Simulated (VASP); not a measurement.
# What goes wrong when the modes of BiTeI are computed with a bad input, part 3 of 3

Some phonon runs on BiTeI get a fault in the input on purpose. Which of them show, and how? The starting structure is a computed structure from the Materials Project.

VASP 6.6.1.

Results so far: reference A1 (2) 152.2 cm⁻¹; finite displacements, else as the reference A1 (2) 152.3 cm⁻¹; a cutoff far too low A1 (2) 156.5 cm⁻¹.

### Step 5. Modes with a structure that was not relaxed

Level of this step: LDA; plane waves and PAW (Bi_d, I, Te) (VASP).

A slip made on purpose: a structure that was not relaxed. Against step 2 the input has another starting structure (also changed: NELM).

File INCAR:

```
SYSTEM = BiTeI
PREC = Accurate
ENCUT = 450
EDIFF = 1E-08
NELM = 60
ISMEAR = 0
SIGMA = 0.03
LREAL = .FALSE.
ALGO = Normal
GGA = CA
NBANDS = 20
LORBIT = 11
LWAVE = .FALSE.
LCHARG = .FALSE.
KPAR = 2
IBRION = 8
LEPSILON = .TRUE.
ISIF = 2
```

File POSCAR:

```
BiTeI
1.0
    4.3956872641      0.0000000000      0.0000000000
   -2.1978436321      3.8067768378      0.0000000000
    0.0000000000      0.0000000000      7.2227183500
Bi I Te
1 1 1
Direct
    0.0000000000      0.0000000000      0.9213350900
    0.3333333333      0.6666666667      0.2110858600
    0.6666666667      0.3333333333      0.6868790400
```

File KPOINTS:

```
Automatic mesh
0
Gamma
8 8 4
0 0 0
```

Potentials, in the order of the species: Bi_d, I and Te (LDA family, release 64).

Command:

```
> mpirun -np 2 vasp_std
```

What it wrote:

```text
[... set-up lines as in an earlier step ...]
 entering main loop
       N       E                     dE             d eps       ncg     rms          rms(c)
DAV:   1     0.203919076834E+03    0.20392E+03   -0.10905E+04  1400   0.118E+03
DAV:   2     0.663599878938E+01   -0.19728E+03   -0.19084E+03  1600   0.290E+02
DAV:   3    -0.109684163665E+02   -0.17604E+02   -0.17402E+02  1736   0.970E+01
DAV:   4    -0.115097700760E+02   -0.54135E+00   -0.54091E+00  1860   0.193E+01
[...]
DAV:  12    -0.112881558542E+02   -0.20279E-06   -0.14656E-06  1768   0.713E-03    0.246E-03
DAV:  13    -0.112881558461E+02    0.80968E-08   -0.17563E-07  1744   0.320E-03    0.126E-03
DAV:  14    -0.112881558498E+02   -0.36484E-08   -0.82712E-08  1652   0.175E-03
   1 F= -.11288156E+02 E0= -.11288156E+02  d E =-.194265E-17
 Linear response reoptimize wavefunctions to high precision
DAV:   1    -0.112881558502E+02   -0.40154E-09   -0.11425E-08  1592   0.610E-04
DAV:   2    -0.112881558502E+02    0.11823E-10   -0.63467E-10   996   0.174E-04
 Linear response G [H, r] |phi>, progress :
  Direction:   1
[...]
RMM:  11    -0.477710884613E-01    0.58869E-08   -0.27695E-09 11248   0.338E-05    0.287E-06
 first order change of Fermi-energy  -0.14597E-03
 force on displaced ion       3 direction 1 :  -3.571  -0.000  -0.000
 Born effective charge ion    3 direction 1 :  -2.692  -0.000  -0.000
 Linear response progress:
  Degree of freedom:   6/  6
       N       E                     dE             d eps       ncg     rms          rms(c)
RMM:   1    -0.613337861828E-01   -0.61334E-01    0.39292E-02  3167   0.941E-01
RMM:   2    -0.601870594329E-01    0.11467E-02   -0.17273E-03  2431   0.199E-01    0.528E-02
RMM:   3    -0.600438722165E-01    0.14319E-03   -0.24206E-04  2775   0.918E-02    0.585E-02
RMM:   4    -0.600060019906E-01    0.37870E-04   -0.21317E-05  2763   0.272E-02    0.411E-02
[...]
RMM:  11    -0.599485686768E-01   -0.54024E-07   -0.19354E-07  2801   0.997E-05    0.374E-05
RMM:  12    -0.599485901406E-01   -0.21464E-07   -0.32385E-08  2938   0.382E-05    0.874E-06
RMM:  13    -0.599485986056E-01   -0.84651E-08   -0.61991E-09  2889   0.194E-05    0.462E-06
 first order change of Fermi-energy  -0.38139E+00
 force on displaced ion       3 direction 3 :   0.000   0.000  -5.669
 Born effective charge ion    3 direction 3 :   0.000  -0.000  -0.043
 Born effective charges drift removed
 Linear response finished
```

It took 13 min on 2 MPI ranks of Intel Xeon Platinum 8488C (Sapphire Rapids), shared host; peak memory 1.6 GiB; 26 min of CPU time.

From OUTCAR (step 5):

```text
  Total       -1.5940135     -1.5940135     -1.6557679      0.0000000      0.0000000      0.0000000
  in kB      -21.1308850    -21.1308850    -21.9495269      0.0000000      0.0000000      0.0000000
  external PRESSURE =     -21.4037656 kB  Pullay stress =       0.0000000 kB

 POSITION                                       TOTAL-FORCE (eV/Angst)
 -----------------------------------------------------------------------------------
      0.00000      0.00000      6.65454        -0.000000      0.000000      0.038263
     -0.00000      2.53785      1.52461         0.000000     -0.000000     -0.190182
      2.19784      1.26893      4.96113        -0.000000      0.000000      0.151919
 -----------------------------------------------------------------------------------
    total drift:                                0.000000      0.000000      0.000169

 MACROSCOPIC STATIC DIELECTRIC TENSOR (including local field effects in DFT)
 ------------------------------------------------------
          13.064332    -0.000000     0.000000
          -0.000000    13.064332    -0.000000
           0.000000     0.000000     7.065610
 ------------------------------------------------------

 MACROSCOPIC STATIC DIELECTRIC TENSOR IONIC CONTRIBUTION
 ------------------------------------------------------
          22.749807    -0.000000     0.000000
          -0.000000    22.749807     0.000000
           0.000000     0.000000     0.938559
 ------------------------------------------------------

[... 1 part as in an earlier step ...]

[... 1 further part left out ...]
```

With a structure that was not relaxed the modes are A1 (2) 143.5, E (2) 102.9, A1 (1) 89.1, E (1) 56.8 cm⁻¹; the largest shift is -9.4 cm⁻¹, in E (1), from the reference.

### Step 6. Modes with one-sided displacements

A slip made on purpose: one-sided displacements. Against step 2 the input has IBRION = 6, NFREE = 1, POTIM = 0.015 and no LEPSILON (also changed: NELM and NSW).

INCAR, as its differences from that of step 5:

```diff
@@ -15,4 +15,6 @@
 KPAR = 2
-IBRION = 8
-LEPSILON = .TRUE.
+IBRION = 6
+NFREE = 1
+POTIM = 0.015
+NSW = 1
 ISIF = 2
```

File POSCAR:

```
BiTeI
1.0
    4.3032234047      0.0000000000      0.0000000000
   -2.1516117024      3.7267007866      0.0000000000
    0.0000000000      0.0000000000      6.6796109962
Bi I Te
1 1 1
Direct
    0.0000000000      0.0000000000      0.9210321768
    0.3333333333      0.6666666667      0.2321259669
    0.6666666667      0.3333333333      0.6661418463
```

KPOINTS is that of step 5.

Command:

```
> mpirun -np 2 vasp_std
```

What it wrote:

```text
[... set-up lines as in an earlier step ...]
 entering main loop
       N       E                     dE             d eps       ncg     rms          rms(c)
[... 13 cycles as in an earlier step ...]
   1 F= -.11375417E+02 E0= -.11375417E+02  d E =-.123095E-19
[...]
2 F= -.11375056E+02 E0= -.11375056E+02  d E =-.820479E-20
[...]
3 F= -.11374420E+02 E0= -.11374420E+02  d E =-.703714E-17
[...]
4 F= -.11375228E+02 E0= -.11375228E+02  d E =-.123076E-19
[...]
5 F= -.11375047E+02 E0= -.11375047E+02  d E =-.116996E-19
[...]
6 F= -.11374958E+02 E0= -.11374958E+02  d E =-.461246E-20
[...]
7 F= -.11374678E+02 E0= -.11374678E+02  d E =-.469097E-22
 Finite differences progress:
  Degree of freedom:   6/  6
  Displacement:        1/  1
  Total:               6/  6
```

Elapsed: 3.1 min, on 2 MPI ranks; peak memory 0.87 GiB; 6.1 min of CPU time.

OUTCAR, selected parts (step 6):

```text
  Total        0.1029912      0.1029912      0.1505099     -0.0000000      0.0000000      0.0000000
  in kB        1.5404267      1.5404267      2.2511582     -0.0000000      0.0000000      0.0000000
  external PRESSURE =       1.7773372 kB  Pullay stress =       0.0000000 kB

 POSITION                                       TOTAL-FORCE (eV/Angst)
 -----------------------------------------------------------------------------------
      0.00000      0.00000      6.15214         0.000000     -0.000000      0.090232
     -0.00000      2.48447      1.55051        -0.000000      0.000000      0.009049
      2.15161      1.24223      4.46457        -0.000000      0.000000     -0.099281
 -----------------------------------------------------------------------------------
    total drift:                                0.000013     -0.000000     -0.000247

  FREE ENERGIE OF THE ION-ELECTRON SYSTEM (eV)
  ---------------------------------------------------
  free  energy   TOTEN  =       -11.3746779216 eV

  energy  without entropy=      -11.3746779216  energy(sigma->0) =      -11.37467792

[... 2 parts as in an earlier step ...]

[... 1 further part left out ...]
[key lines of the parts left out:]
E-fermi :   5.1090
```

With one-sided displacements the modes are A1 (2) 152.3, E (2) 110.0, A1 (1) 97.1, E (1) 66.1 cm⁻¹; the largest shift is -0.4 cm⁻¹, in A1 (1), from finite displacements, else as the reference.

### Step 7. Modes with a loose electronic threshold

A slip made on purpose: a loose electronic threshold. Against step 2 the input has EDIFF = 1E-04, IBRION = 6, NFREE = 2, POTIM = 0.015 and no LEPSILON (also changed: NELM and NSW).

INCAR, as its differences from that of step 6:

```diff
@@ -3,3 +3,3 @@
 ENCUT = 450
-EDIFF = 1E-08
+EDIFF = 1E-04
 NELM = 60
@@ -16,3 +16,3 @@
 IBRION = 6
-NFREE = 1
+NFREE = 2
 POTIM = 0.015
```

POSCAR is that of step 6.

KPOINTS is that of step 6.

Command:

```
> mpirun -np 2 vasp_std
```

What it wrote:

```text
[... set-up lines as in an earlier step ...]
 entering main loop
       N       E                     dE             d eps       ncg     rms          rms(c)
[... 9 cycles as in an earlier step ...]
DAV:  10    -0.113754140678E+02   -0.35425E-05   -0.13078E-04  1144   0.640E-02
   1 F= -.11375414E+02 E0= -.11375414E+02  d E =-.385708E-20
[... from here on, the cycles between the ionic steps are left out ...]
   2 F= -.11375059E+02 E0= -.11375059E+02  d E =-.672598E-20
   3 F= -.11375063E+02 E0= -.11375063E+02  d E =-.108754E-19
   4 F= -.11374384E+02 E0= -.11374384E+02  d E =-.770361E-17
   5 F= -.11374491E+02 E0= -.11374491E+02  d E =-.402479E-22
   6 F= -.11375257E+02 E0= -.11375257E+02  d E =-.119251E-19
   7 F= -.11375233E+02 E0= -.11375233E+02  d E =-.102632E-19
   8 F= -.11375092E+02 E0= -.11375092E+02  d E =-.111526E-19
   9 F= -.11375068E+02 E0= -.11375068E+02  d E =-.346160E-19
  10 F= -.11374963E+02 E0= -.11374963E+02  d E =-.461049E-20
  11 F= -.11374959E+02 E0= -.11374959E+02  d E =-.501629E-20
  12 F= -.11374669E+02 E0= -.11374669E+02  d E =-.380966E-22
  13 F= -.11374684E+02 E0= -.11374684E+02  d E =-.500298E-17
 Finite differences progress:
  Degree of freedom:   6/  6
  Displacement:        2/  2
  Total:              12/ 12
```

The job ended after 2.3 min (2 MPI ranks; peak memory 0.96 GiB; 4.6 min of CPU time).

From OUTCAR (step 7):

```text
  Total       -0.1372953     -0.1372953     -0.1967951      0.0000000      0.0000000     -0.0000000
  in kB       -2.0535089     -2.0535089     -2.9434403      0.0000000      0.0000000     -0.0000000
  external PRESSURE =      -2.3501527 kB  Pullay stress =       0.0000000 kB

 POSITION                                       TOTAL-FORCE (eV/Angst)
 -----------------------------------------------------------------------------------
      0.00000      0.00000      6.15214         0.000000      0.000000     -0.086182
     -0.00000      2.48447      1.55051        -0.000000      0.000000     -0.011897
      2.15161      1.24223      4.43457        -0.000000      0.000000      0.098079
 -----------------------------------------------------------------------------------
    total drift:                               -0.011547     -0.000021      0.006117

  FREE ENERGIE OF THE ION-ELECTRON SYSTEM (eV)
  ---------------------------------------------------
  free  energy   TOTEN  =       -11.3746842195 eV

  energy  without entropy=      -11.3746842195  energy(sigma->0) =      -11.37468422

[... 2 parts as in an earlier step ...]

[... 1 further part left out ...]
[key lines of the parts left out:]
E-fermi :   5.1315
```

With a loose electronic threshold the modes are A1 (2) 153.7, E (2) 113.0, A1 (1) 101.8, E (1) 72.0 cm⁻¹; the largest shift is +5.8 cm⁻¹, in E (1), from finite displacements, else as the reference.

### Step 8. All runs side by side

```csv
run,A1 (2),E (2),A1 (1),E (1),method,core minutes
reference,152.2,110.1,97.5,66.2,perturbation theory,45.5
"finite displacements, else as the reference",152.3,110.0,97.5,66.2,finite displacements,12.4
a cutoff far too low,156.5,116.5,86.2,54.2,perturbation theory,2.27
a structure that was not relaxed,143.5,102.9,89.1,56.8,perturbation theory,25.6
one-sided displacements,152.3,110.0,97.1,66.1,finite displacements,6.2
a loose electronic threshold,153.7,113.0,101.8,72.0,finite displacements,4.63
```

Modes are in cm⁻¹, degenerate ones as one, matched between runs by symmetry and order. A number in brackets counts the listed modes of one symmetry from the lowest. The symmetry labels come from an automatic analysis and can be wrong where levels nearly coincide. Core minutes are wall time times ranks of the run shown, on a shared host.

### Step 9. Outcome

```yaml
a1_2_reference: 152.2 cm⁻¹
e_1_reference: 66.2 cm⁻¹
a1_2_finite_displacements_else_as_the_reference: 152.3 cm⁻¹
e_1_finite_displacements_else_as_the_reference: 66.2 cm⁻¹
a1_2_a_cutoff_far_too_low: 156.5 cm⁻¹
e_1_a_cutoff_far_too_low: 54.2 cm⁻¹
a1_2_a_structure_that_was_not_relaxed: 143.5 cm⁻¹
e_1_a_structure_that_was_not_relaxed: 56.8 cm⁻¹
a1_2_one_sided_displacements: 152.3 cm⁻¹
e_1_one_sided_displacements: 66.1 cm⁻¹
a1_2_a_loose_electronic_threshold: 153.7 cm⁻¹
e_1_a_loose_electronic_threshold: 72.0 cm⁻¹
```

What this shows: Finished, but with signs in the output that stand out against the reference: a cutoff far too low, with modes off by up to -12 cm⁻¹, in E (1) (signs: a pressure of -244.3 GPa on the undisplaced cell, forces of up to 0.46 eV/Å on the undisplaced atoms and a translation at -3 cm⁻¹ instead of zero); a structure that was not relaxed, with modes off by up to -9 cm⁻¹, in E (1) (signs: a pressure of -2.1 GPa on the undisplaced cell and forces of up to 0.19 eV/Å on the undisplaced atoms); a loose electronic threshold, with modes off by up to +5.8 cm⁻¹, in E (1) (signs: a translation at -4 cm⁻¹ instead of zero). Little came of one-sided displacements in this material. Runs with finite displacements are held against the sound run of that kind. The dielectric constants and Born charges in the logs aren't compared here; at a small gap they can be far off, and in a run without a gap they mean nothing. The frequencies are harmonic, and the splitting of polar modes by their long-range field is left out. Further runs on this material are not shown.

[Lines on the potential files, build, host, timing and source positions are cut from VASP's logs without a mark.]

[Logs are printed without paths, hosts, clocks, repeated set-up lines and the standing remarks that a program may print on its own settings, such as how far it seeks lower states.]

[Hosts, paths, dates, database ids (printed as entryN), source tags and the programs' standing remarks are cut or masked in the printed files.]
